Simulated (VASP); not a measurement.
Set up this calculation in VASP 6.6.1, as the native input.

```
Task                   : single point
Functional             : PBE
Potentials or basis    : VASP PAW PBE potentials, release 64 (Mg, Pt)
Cutoff                 : 520 eV
k mesh                 : 4 × 4 × 4
Occupations            : gaussian, width 0.1 eV
Spin                   : no spin polarisation
Dipole correction      : no
Further INCAR settings : ALGO = Normal; EDIFF = 1e-07; NBANDS = 34
```

The structure of MgPt lies in POSCAR:

```
MgPt
1.0
    5.0932088894      0.0000000000      0.0000000000
    0.0000000000      5.0932088894      0.0000000000
    0.0000000000      0.0000000000      5.0932088894
Mg Pt
4 4
Direct
    0.1556801876      0.3443198124      0.6556801876
    0.3443198124      0.6556801876      0.1556801876
    0.6556801876      0.1556801876      0.3443198124
    0.8443198124      0.8443198124      0.8443198124
    0.8529712641      0.6470287359      0.3529712641
    0.6470287359      0.3529712641      0.8529712641
    0.3529712641      0.8529712641      0.6470287359
    0.1470287359      0.1470287359      0.1470287359
```

The cell comes from a database or a generator and needn't be the stable form of this composition.

The input as run:

INCAR

```
PREC     = Accurate       # precision mode
ENCUT    = 520            # plane-wave cutoff, eV
EDIFF    = 1E-7           # SCF threshold, eV
ISMEAR   = 0              # smearing method
SIGMA    = 0.1            # smearing width, eV
LREAL    = F              # projectors in reciprocal space
LASPH    = T              # aspherical terms in the spheres
NELM     = 100            # most SCF steps
ALGO     = Normal         # electronic algorithm
ISIF     = 2              # what is computed and relaxed
LWAVE    = F              # write WAVECAR
LCHARG   = F              # write CHGCAR
GGA      = PE             # functional
NBANDS   = 34             # bands
```

KPOINTS

```
regular mesh
0
Gamma
  4 4 4
```

Potentials or basis: VASP PAW PBE potentials, release 64 (Mg, Pt).

Launch:

```sh
$ cat potpaw_PBE.64/Mg/POTCAR potpaw_PBE.64/Pt/POTCAR > POTCAR
$ mpirun -np 1 vasp_std > vasp.out
```

It gave:

The pressure is -0.3 GPa and the largest force is 0.016 eV/Å. The band gap on the k mesh is none (metal or under the smearing width).

It took 40 s on 1 thread of Intel(R) Xeon(R) Platinum 8375C CPU @ 2.90GHz (Ice Lake) (shared host), peak memory 0.25 GiB.
